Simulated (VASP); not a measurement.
# Ga15H2N16 (a cell with a defect) in VASP: a series of runs, part 2 of 2

VASP 6.6.1.

### 4 Single point, PBE

Input file INCAR:

```
SYSTEM = Ga15H2N16
ALGO = Normal
EDIFF = 1E-7
ENCUT = 520
GGA = PE
ISIF = 2
ISMEAR = 0
LASPH = .TRUE.
LCHARG = .FALSE.
LREAL = Auto
LWAVE = .FALSE.
NBANDS = 160
NELECT = 278.0
NELM = 100
PREC = Accurate
SIGMA = 0.01
```

Input file KPOINTS:

```
Automatic mesh
0
Gamma
  1 1 1
  0.25 0.25 0.25
```

Input file POSCAR:

```
Ga15H2N16
1.0
    6.4372426918      0.0000000000      0.0000000000
   -3.2186213459      5.5748157015      0.0000000000
    0.0000000000      0.0000000000     10.4870679887
Ga N H
15 16 2
Direct
    0.3349113058      0.1664355005      0.2472507025
    0.1671150735      0.3391951734      0.5008413139
    0.3396006222      0.1659151332      0.7469517198
    0.1636536384      0.3325247015      0.9984099088
    0.3334146688      0.6664349686      0.2496106345
    0.1554304158      0.8276180189      0.4998617370
    0.3328490824      0.6645792312      0.7479725986
    0.1624484510      0.8326617595      0.9985848276
    0.8320385622      0.1654261658      0.2471673024
    0.8279635095      0.1651205664      0.7468969156
    0.6644300846      0.3333887423      0.9966368663
    0.8336967819      0.6660085387      0.2545631814
    0.6669895012      0.8253241126      0.4996274832
    0.8269663196      0.6522036790      0.7446186216
    0.6646990594      0.8322528704      0.9987049830
    0.3234072153      0.1671639659      0.4350184685
    0.1664391910      0.3332529711      0.1876473770
    0.3290729341      0.1652891934      0.9394083892
    0.1656423829      0.3303231059      0.6884007564
    0.3327903474      0.6699929705      0.4381647840
    0.1667807824      0.8325753543      0.1872394524
    0.3308406370      0.6659703937      0.9376829055
    0.1646602927      0.8303974843      0.6890233108
    0.8387259272      0.1629332610      0.4357109415
    0.6673865063      0.3337314585      0.1870509213
    0.8318064719      0.1646058451      0.9392530423
    0.6640614332      0.3258676408      0.6929746634
    0.8357972913      0.6751831915      0.4358543266
    0.6651080355      0.8318164241      0.1873207162
    0.8310911448      0.6668623737      0.9382525812
    0.6660885175      0.8297262949      0.6884349547
    0.4982895744      0.2760368116      0.4681915091
    0.7655524040      0.2619433653      0.4710648718
```

Command:

```
> cat potpaw_PBE.64/Ga_d/POTCAR potpaw_PBE.64/N/POTCAR potpaw_PBE.64/H/POTCAR > POTCAR
> mpirun -np 1 vasp_std > vasp.out
```

Wall time 12 min (1 thread of Intel Xeon 6975P-C (Granite Rapids), shared host); peak memory 0.57 GiB.

The run converged. Its results:

* Free energy: -194.8643 eV
* Largest force: 0.224 eV/Å

Forces on the atoms (eV/Å):
```
Ga  -0.048  0.019 -0.036
Ga  -0.001 -0.020  0.009
Ga  -0.035  0.052 -0.019
Ga   0.053 -0.032 -0.007
Ga  -0.060  0.041  0.008
Ga   0.030 -0.025 -0.023
Ga  -0.031  0.033  0.000
Ga   0.054 -0.019  0.000
Ga  -0.059  0.038  0.040
Ga  -0.048  0.042  0.002
Ga   0.054 -0.035 -0.013
Ga  -0.054  0.033  0.021
Ga   0.055 -0.037 -0.008
Ga  -0.063  0.017 -0.025
Ga   0.053 -0.017  0.002
N    0.172  0.070  0.089
N    0.002 -0.013  0.001
N   -0.002 -0.018  0.004
N    0.002 -0.020  0.029
N   -0.005  0.019 -0.007
N    0.011 -0.002 -0.001
N   -0.013  0.001  0.008
N   -0.002 -0.005 -0.049
N    0.073 -0.045 -0.086
N   -0.021 -0.014  0.003
N    0.006 -0.002  0.032
N   -0.020  0.019 -0.007
N    0.074  0.008  0.002
N    0.021  0.005 -0.015
N    0.020  0.001 -0.002
N    0.003 -0.018  0.043
H   -0.121 -0.187 -0.025
H   -0.100  0.111  0.031
```

Levels at points of the mesh, in eV from the Fermi level:
| k point | band 136 | band 137 | band 138 | band 139 | band 140 | band 141 | band 142 | band 143 |
| --- | --- | --- | --- | --- | --- | --- | --- | --- |
| (0.25, 0.25, 0.25) | -1.13 | -1.07 | -0.70 | -0.06 | 3.63 | 4.40 | 4.50 | 4.59 |

Caveat: the k points lie up to 1.13 Å⁻¹ apart; the cell carries a net charge on a neutralising background, which shifts energy and pressure; the cell is charged against a uniform background, so pressure and absolute levels hang on convention.

### 5 Single point, PBE

Input file INCAR:

```
SYSTEM = Ga15H2N16
PREC = Accurate
ENCUT = 520
EDIFF = 1E-7
ISMEAR = 0
SIGMA = 0.01
LREAL = Auto
LASPH = .True.
NELM = 80
ALGO = Normal
ISIF = 2
LWAVE = .False.
LCHARG = .False.
GGA = PE
NELECT = 276.0
NBANDS = 160
```

KPOINTS is that of step 4.

Input file POSCAR:

```
Ga15H2N16
1.0
    6.4372426918      0.0000000000      0.0000000000
   -3.2186213459      5.5748157015      0.0000000000
    0.0000000000      0.0000000000     10.4870679887
Ga N H
15 16 2
Direct
    0.3298279226      0.1609208976      0.2468772812
    0.1652570318      0.3381974039      0.5000469384
    0.3316684453      0.1662849729      0.7475842298
    0.1630498057      0.3348026961      0.9982321332
    0.3310216903      0.6619636889      0.2488618444
    0.1619649868      0.8296163107      0.5006616441
    0.3325831843      0.6670267210      0.7500112958
    0.1622672167      0.8332026536      0.9992101436
    0.8314763903      0.1614418237      0.2462617666
    0.8340813710      0.1654033073      0.7465730076
    0.6618671762      0.3336164654      0.9985951521
    0.8295984895      0.6558123671      0.2506427386
    0.6602619001      0.8255851111      0.5003667335
    0.8349661588      0.6702616788      0.7482557966
    0.6608323633      0.8314901664      0.9982032466
    0.3164186212      0.1617932038      0.4349997431
    0.1639880305      0.3286799390      0.1872959001
    0.3291193863      0.1671398856      0.9392241979
    0.1667165359      0.3344716491      0.6884382314
    0.3303610481      0.6672460975      0.4381087587
    0.1630402232      0.8269858021      0.1885806213
    0.3289375847      0.6669215832      0.9387387393
    0.1670022596      0.8342749745      0.6893141321
    0.8371479344      0.1604389230      0.4352931366
    0.6628950068      0.3262972601      0.1877231373
    0.8280231457      0.1662062785      0.9389432754
    0.6686743486      0.3364936368      0.7035580498
    0.8377495830      0.6815776279      0.4358366725
    0.6650231119      0.8277939960      0.1880417030
    0.8294261170      0.6671503504      0.9391551629
    0.6649199459      0.8332715080      0.6889677395
    0.4913590968      0.2654715229      0.4671467528
    0.7589092573      0.2551848166      0.4687978505
```

Command:

```
> cat potpaw_PBE.64/Ga_d/POTCAR potpaw_PBE.64/N/POTCAR potpaw_PBE.64/H/POTCAR > POTCAR
> mpirun -np 1 vasp_std > vasp.out
```

Wall time 13 min (1 thread of Intel Xeon 6975P-C (Granite Rapids), shared host); peak memory 0.58 GiB.

Results (log left out):

| Quantity | Value |
| --- | --- |
| Free energy | -203.8533 eV |
| Largest force | 0.261 eV/Å |

Forces on the atoms (eV/Å):
```
Ga  -0.055  0.020 -0.111
Ga  -0.060 -0.032  0.062
Ga  -0.095  0.037  0.008
Ga  -0.026 -0.020  0.014
Ga   0.050  0.041 -0.057
Ga  -0.006 -0.160  0.020
Ga  -0.038 -0.008  0.030
Ga   0.105 -0.082 -0.004
Ga  -0.063 -0.053 -0.009
Ga   0.021  0.013  0.096
Ga   0.100 -0.051  0.019
Ga  -0.182  0.052 -0.021
Ga   0.004  0.032  0.025
Ga  -0.066  0.040 -0.067
Ga   0.023  0.016  0.093
N    0.183  0.157  0.100
N    0.009  0.065 -0.017
N    0.036 -0.018 -0.080
N    0.014 -0.007 -0.015
N   -0.003  0.033 -0.002
N   -0.009  0.056 -0.033
N   -0.015 -0.003 -0.048
N    0.011  0.025 -0.056
N    0.152 -0.117  0.014
N   -0.038  0.026  0.020
N    0.055  0.042 -0.072
N   -0.067  0.022  0.027
N    0.135  0.010  0.048
N   -0.044 -0.067  0.032
N    0.036 -0.016 -0.010
N    0.018 -0.005 -0.012
H   -0.064 -0.144 -0.017
H   -0.123  0.097  0.024
```

Levels at points of the mesh, in eV from the Fermi level:
| k point | band 134 | band 135 | band 136 | band 137 | band 138 | band 139 | band 140 | band 141 | band 142 | band 143 |
| --- | --- | --- | --- | --- | --- | --- | --- | --- | --- | --- |
| (0.25, 0.25, 0.25) | -0.66 | -0.62 | -0.36 | -0.31 | -0.24 | 0.17 | 4.56 | 5.34 | 5.50 | 5.53 |

Caveat: the k points lie up to 1.13 Å⁻¹ apart; the cell carries a net charge on a neutralising background, which shifts energy and pressure; the cell is charged against a uniform background, so pressure and absolute levels hang on convention.
